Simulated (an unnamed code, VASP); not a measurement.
**Rb2TlI2Br in two plane-wave programs**

Aim: how closely do two programs agree when they are given the same cell, functional and k mesh? The cell is invented: As first built, before any earlier steps moved the atoms (in the runner's words): it takes the Rb3I2Br structure with some of its atoms replaced by other elements, volume scaled by an estimate. It may not be a known or stable phase. The cell is taken from a series of VASP runs on this material, whose earlier steps may have relaxed, scaled or displaced it; both programs get it as it stands.

Method: plane waves, with VASP 6.6.1 beside it; relaxation of cell and atoms at PBE, in the unnamed code.

## (1) The structure

It takes space group Immm (No. 71, orthorhombic). Conventional cell: a = 5.043 Å, b = 7.340 Å, c = 15.288 Å, α = 90.00°, β = 90.00°, γ = 90.00°. Tl has 4 I at 3.56 Å nearest. I has 2 Tl at 3.56 Å and 4 Rb at 3.67 to 3.75 Å nearest. Rb has 2 Br at 3.46 Å and 4 I at 3.67 to 3.75 Å nearest. Nearest to Br lie 4 Rb at 3.46 Å. As first built, before any earlier steps moved the atoms (in the runner's words): sites of the Rb3I2Br structure (space group 71) filled with other elements, volume scaled by an estimate. Farther neighbours and most contacts between anions are not listed.

Coordinates:

```cif
data_structure
_symmetry_space_group_name_H-M 'P 1'
_symmetry_Int_Tables_number 1
_cell_length_a 8.8464
_cell_length_b 8.8464
_cell_length_c 8.8464
_cell_angle_alpha 146.878
_cell_angle_beta 130.982
_cell_angle_gamma 60.441
_cell_volume 282.95
loop_
_atom_site_label
_atom_site_type_symbol
_atom_site_fract_x
_atom_site_fract_y
_atom_site_fract_z
_atom_site_occupancy
Tl1 Tl 0.00000 0.00000 0.00000 1
I2 I 0.16395 0.66395 0.50000 1
I3 I 0.83605 0.33605 0.50000 1
Rb4 Rb 0.34546 0.34546 0.00000 1
Rb5 Rb 0.65454 0.65454 0.00000 1
Br6 Br 0.50000 0.00000 0.50000 1
```

## (2) the unnamed code: relaxation of cell and atoms, PBE

The unnamed code runs on its default PAW (the set named soft_2) files.

The relaxed volume is the usual yardstick between codes: its relative difference is about their pressure difference at one cell divided by the bulk modulus.

The input, input.yaml:

```yaml
crystal:
  lattice:
    - [-2.5215668621, 3.6698514095, 7.6441844523]
    - [2.5215668621, -3.6698514095, 7.6441844523]
    - [2.5215668621, 3.6698514095, -7.6441844523]
  atoms:
    - { symbol: Tl, position: [0.0, 0.0, 0.0] }
    - { symbol: I, position: [0.1639522141, 0.6639522141, 0.5] }
    - { symbol: I, position: [0.8360477859, 0.3360477859, 0.5] }
    - { symbol: Rb, position: [0.3454604277, 0.3454604277, 0.0] }
    - { symbol: Rb, position: [0.6545395723, 0.6545395723, 0.0] }
    - { symbol: Br, position: [0.5, 0.0, 0.5] }
hamiltonian:
  xc: pbe
  pseudopotentials: { kind: paw }
kpoints:
  mp_grid: { grid: [7, 7, 7] }
scf:
  occupations: { method: fermi_dirac, width: 0.05 }
relax:
  f_tol: 0.01
  max_steps: 60
  cell: { stress_tol: 0.05 }
output:
  forces: true
  stress: true
```

The run is started by

```sh
$ dft run input.yaml --threads 4 --pin off --max-ram 9216MiB --backend cpu --events-out ev --progress --plain --runs-dir out
```

Numbers of over 12 decimals in the logs are rounded to 6 here.

Output:

```text
basis.fft_grid_basis auto: the FFT boxes are laid along the combinations [[1, 0, 1], [0, 1, 1], [0, 0, 1]] of the cell's own vectors, 7.340, 5.043 and 8.846 Å long. The dense box has 50×36×60 points. Along the cell's own vectors, as sized, it would have 60×60×60, 2.00 times as many. Of the 8 symmetry operations that the crystal satisfies within crystal.symmetry.tolerance (time reversal apart; of a slab, those that ke [...]
Engine: dft, aarch64-unknown-linux-gnu
Pseudopotentials: kind: paw
Pseudopotential: Tl, paw, valence charge 13, recommended cutoff 420 eV (normal), Tl.paw
Pseudopotential: I, paw, valence charge 17, recommended cutoff 420 eV (normal), I.paw
Pseudopotential: Rb, paw, valence charge 9, recommended cutoff 420 eV (normal), Rb.paw
Pseudopotential: Br, paw, valence charge 7, recommended cutoff 420 eV (normal), Br.paw
Functional definition: PBE
  parameter kappa = 0.804
  parameter beta = 0.066725
  exchange = pbe_x(kappa = kappa, mu = beta*pi^2/3)
  correlation = pbe_c(beta = beta)
Crystal: 6 atoms, lattice volume = 282.950 Å³
Basis set: ecut = 420 eV, 5537 PW (Γ), FFT grids on a1+a3, a2+a3, a3, exchange–correlation on 100×72×120 points (8 copies of the dense FFT grid, shifted against one another)
Bands: 44, of which v1, the nominal top of the filled ones, is band 36 counted from 1 (35 counted from 0)
Symmetry: 8 space group operations
Space group: Immm (ITA 71), of the structure as read, at distance tolerance 6.6e-5 Å
k-points: 64 of 343
Non-local potential: Tl, projectors of the file, l = 0: 2, l = 1: 2, l = 2: 2, l = 3: 1
Non-local potential: I, projectors of the file, l = 0: 2, l = 1: 2, l = 2: 2, l = 3: 2
Non-local potential: Rb, projectors of the file, l = 0: 3, l = 1: 2, l = 2: 2
Non-local potential: Br, projectors of the file, l = 0: 2, l = 1: 2, l = 2: 2
PAW form: soft (Blöchl's): semilocal exchange-correlation on the pseudo side does not see the compensation charge
PAW one-centre angular grid: Tl, 590 points (default); XC on 64 Gauss nodes
PAW one-centre angular grid: I, 590 points (default); XC on 64 Gauss nodes
PAW one-centre angular grid: Rb, 110 points (default); XC on 64 Gauss nodes
PAW one-centre angular grid: Br, 110 points (default); XC on 64 Gauss nodes
Initial density: superposition of atomic densities (neutral atoms: chi_scale 0, normalization atom), corrected by the library's trained network
Initial wavefunctions: pseudopotential atomic-orbital guess
Functional: x = pbe(κ = 0.804, μ = 0.219515), c = pbe(β = 0.066725)
SCF iter   1: F=—  HF=-35795.716404 eV  |F-HF|=—  |Δ(HF+E_count)|=         —  Δρ=5.93e-4  dr2=4.89e-3  ethr=1.77e-3  ⟨swp⟩=13.0  Hψ=14246  notcnv=0  defer=10
preconditioner: auto → Resta (q_TF=auto, 2.172 Å⁻¹)  ε∞=2.7  [insulator: Δε(μ)=3.469 eV  Ē_g=11.753 eV  σ=0.050 eV  W_gap=1.00  n_scr=46 (ndim 8)  ℏωp=15.3 eV  f_vac=0.145  D(μ)=0.00/eV (n_scr^D=0)  ε∞_Penn≈2.7]
SCF iter   2: F=—  HF=-35795.714395 eV  |F-HF|=—  |Δ(HF+E_count)|=   2.01e-3  Δρ=2.77e-4  dr2=9.32e-4  ethr=6.79e-6  ⟨swp⟩=3.0  Hψ=5969  notcnv=0  defer=83
SCF iter   3: F=—  HF=-35795.714264 eV  |F-HF|=—  |Δ(HF+E_count)|=   1.30e-4  Δρ=1.10e-4  dr2=9.88e-5  ethr=1.29e-6  ⟨swp⟩=2.2  Hψ=3831  notcnv=0  defer=83
SCF iter   4: F=—  HF=-35795.714334 eV  |F-HF|=—  |Δ(HF+E_count)|=   6.97e-5  Δρ=4.34e-5  dr2=1.36e-5  ethr=1.37e-7  ⟨swp⟩=2.0  Hψ=4940  notcnv=0  defer=83
SCF iter   5: F=—  HF=-35795.714338 eV  |F-HF|=—  |Δ(HF+E_count)|=   4.20e-6  Δρ=1.32e-5  dr2=7.88e-7  ethr=1.89e-8  ⟨swp⟩=2.1  Hψ=4184  notcnv=0  defer=83
SCF iter   6: F=-35795.714340 eV  HF=-35795.714340 eV  |F-HF|=8.41e-8  |Δ(HF+E_count)|=   1.35e-6  Δρ=3.31e-6  dr2=3.53e-8  ethr=1.39e-10  ⟨swp⟩=5.0  Hψ=11323  notcnv=0
SCF 1 converged in 6 iterations: F = -35795.714340 eV  dr2 = 3.53e-8
  greatest PAW one-centre occupation: 0.999 electrons in one spin orbital (limit 2), on the I atom at site 2 (counted from 0), in its partial waves of l = 2
relax step   1: F+E_penalty+E_count = -35795.71433984 eV  Δ(F+E_penalty+E_count) = +0.000e0 eV  max|allowed force component| = 2.808e-2 eV/Å  Δτ_max = 0.0000 Å  P = +0.046 GPa  Ω = 282.950 Å³  (6 SCF iters, dr2 threshold 1.00e-7 eV, accepted)
[...]
relax step   2: F+E_penalty+E_count = -35795.71569742 eV  Δ(F+E_penalty+E_count) = -1.358e-3 eV  max|allowed force component| = 1.093e-2 eV/Å  Δτ_max = 0.0126 Å  P = +0.029 GPa  Ω = 283.453 Å³  energy of the carried Pulay correction = -3.137e-5 eV  (5 SCF iters, dr2 threshold 4.93e-8 eV, accepted)
[...]
relax step   3: F+E_penalty+E_count = -35795.71637786 eV  Δ(F+E_penalty+E_count) = -6.804e-4 eV  max|allowed force component| = 5.933e-3 eV/Å  Δτ_max = 0.0124 Å  P = +0.003 GPa  Ω = 284.148 Å³  energy of the carried Pulay correction = -7.459e-5 eV  (6 SCF iters, dr2 threshold 1.77e-8 eV, accepted)
[...]
relax step   4: F+E_penalty+E_count = -35795.71645127 eV  Δ(F+E_penalty+E_count) = -7.341e-5 eV  max|allowed force component| = 5.946e-3 eV/Å  Δτ_max = 0.0000 Å  P = +0.003 GPa  Ω = 284.148 Å³  stress off target by 2.99e-2 GPa  SCF on the basis re-selected at this cell (its energy is not comparable with the rows above)  (6 SCF iters)
basis re-selected at this cell: Δ(F+E_penalty+E_count) = -7.341e-5 eV, ΔP = -0.000 GPa vs the last step (what re-selecting the basis moved, of the pressure what is left beyond the Pulay correction that the steps carried, after the strain that the cell walked since its last selection, with what the two solves' SCF thresholds leave and, on support functions, any second-order correction that the steps lacked; it is no m [...]
SCF converged after 6 iterations
Free energy (F): -35795.716451 eV
Harris-Foulkes:  -35795.716451 eV  (|F-HF|=6.55e-11)
Internal energy: -35795.716451 eV  (E = F + TS)
E sigma→0 (E₀):  -35795.716451 eV
Fermi energy:    4.051363 eV
--- Per-component energies (eV) ---
  E_band       = -1099.221462
  E_kinetic    = 1227.035200
  E_local      = -7416.388690  (includes V_loc(G=0)·N_el)
  E_nonlocal   = 553.488277
  E_hartree    = 3251.813960
  E_xc         = -1013.299320
  E_vxc        = -777.082589  (∫ρ·V_xc dr)
  E_paw        = -27278.185025  (= ΣΔE_a)
  E_vpaw       = -1189.901997  (= ΣTr[D̂ρ^β])
  E_aug_tail   = 0.000001  (compensation charges beyond the density's cutoff)
  E_ewald      = -5120.180854
  E_smearing   = -0.000000  (= −TS)
  E_closure    = 0.000000  (closes the sum)
  Σ components = -35795.716451   (vs F -35795.716451, Δ=0.00e0)
--- Forces (eV/Å), atoms counted from 1 ---
  atom   1  Tl     0.00000000     0.00000000    -0.00000000
  atom   2  I      0.00000000     0.00000000     0.00594643
  atom   3  I      0.00000000     0.00000000    -0.00594643
  atom   4  Rb     0.00000000     0.00000000    -0.00090234
  atom   5  Rb     0.00000000     0.00000000     0.00090234
  atom   6  Br     0.00000000     0.00000000     0.00000000
  max |Σ_I F_I| component: 1.08e-19 eV/Å
--- Stress (GPa, compression-positive) ---
        0.017339       0.000000       0.000000
        0.000000      -0.029919       0.000000
        0.000000       0.000000       0.021350
  P = ⅓ Tr σ = 0.0029 GPa (0.029 kbar)
--- Relaxed structure (3 steps of the walk, 3 accepted, 1 SCFs on fresh bases) ---
  F+E_penalty+E_count = -35795.71645127 eV   max|allowed force component| = 5.946e-3 eV/Å   (the final SCF, on the basis selected at the relaxed cell)
  cell:  # Å, volume = 284.1482 Å³
    - [-2.529013, 3.657460, 7.679877]
    - [2.529013, -3.657460, 7.679877]
    - [2.529013, 3.657460, -7.679877]
  atoms:
    - { symbol: Tl, position: [0, 0, 0] }
    - { symbol: I, position: [0.162315, 0.662315, 0.500000] }
    - { symbol: I, position: [0.837685, 0.337685, 0.5] }
    - { symbol: Rb, position: [0.344506, 0.344506, 0] }
    - { symbol: Rb, position: [0.655494, 0.655494, 2.0869564256674022e-19] }
    - { symbol: Br, position: [0.5, 0, 0.5] }
```

The job ended after 36 s (4 threads of Arm Neoverse V2, shared host; peak memory 0.94 GiB; 2.4 min of CPU time).

(Part 1 of 2 ends here.)

[Lines on the potential files, build, host, timing and source positions are cut from VASP's logs without a mark.]

[Logs are printed without paths, hosts, clocks, repeated set-up lines and the standing remarks that a program may print on its own settings, such as how far it seeks lower states.]

[Hosts, paths, dates, database ids (printed as entryN), source tags and the programs' standing remarks are cut or masked in the printed files.]
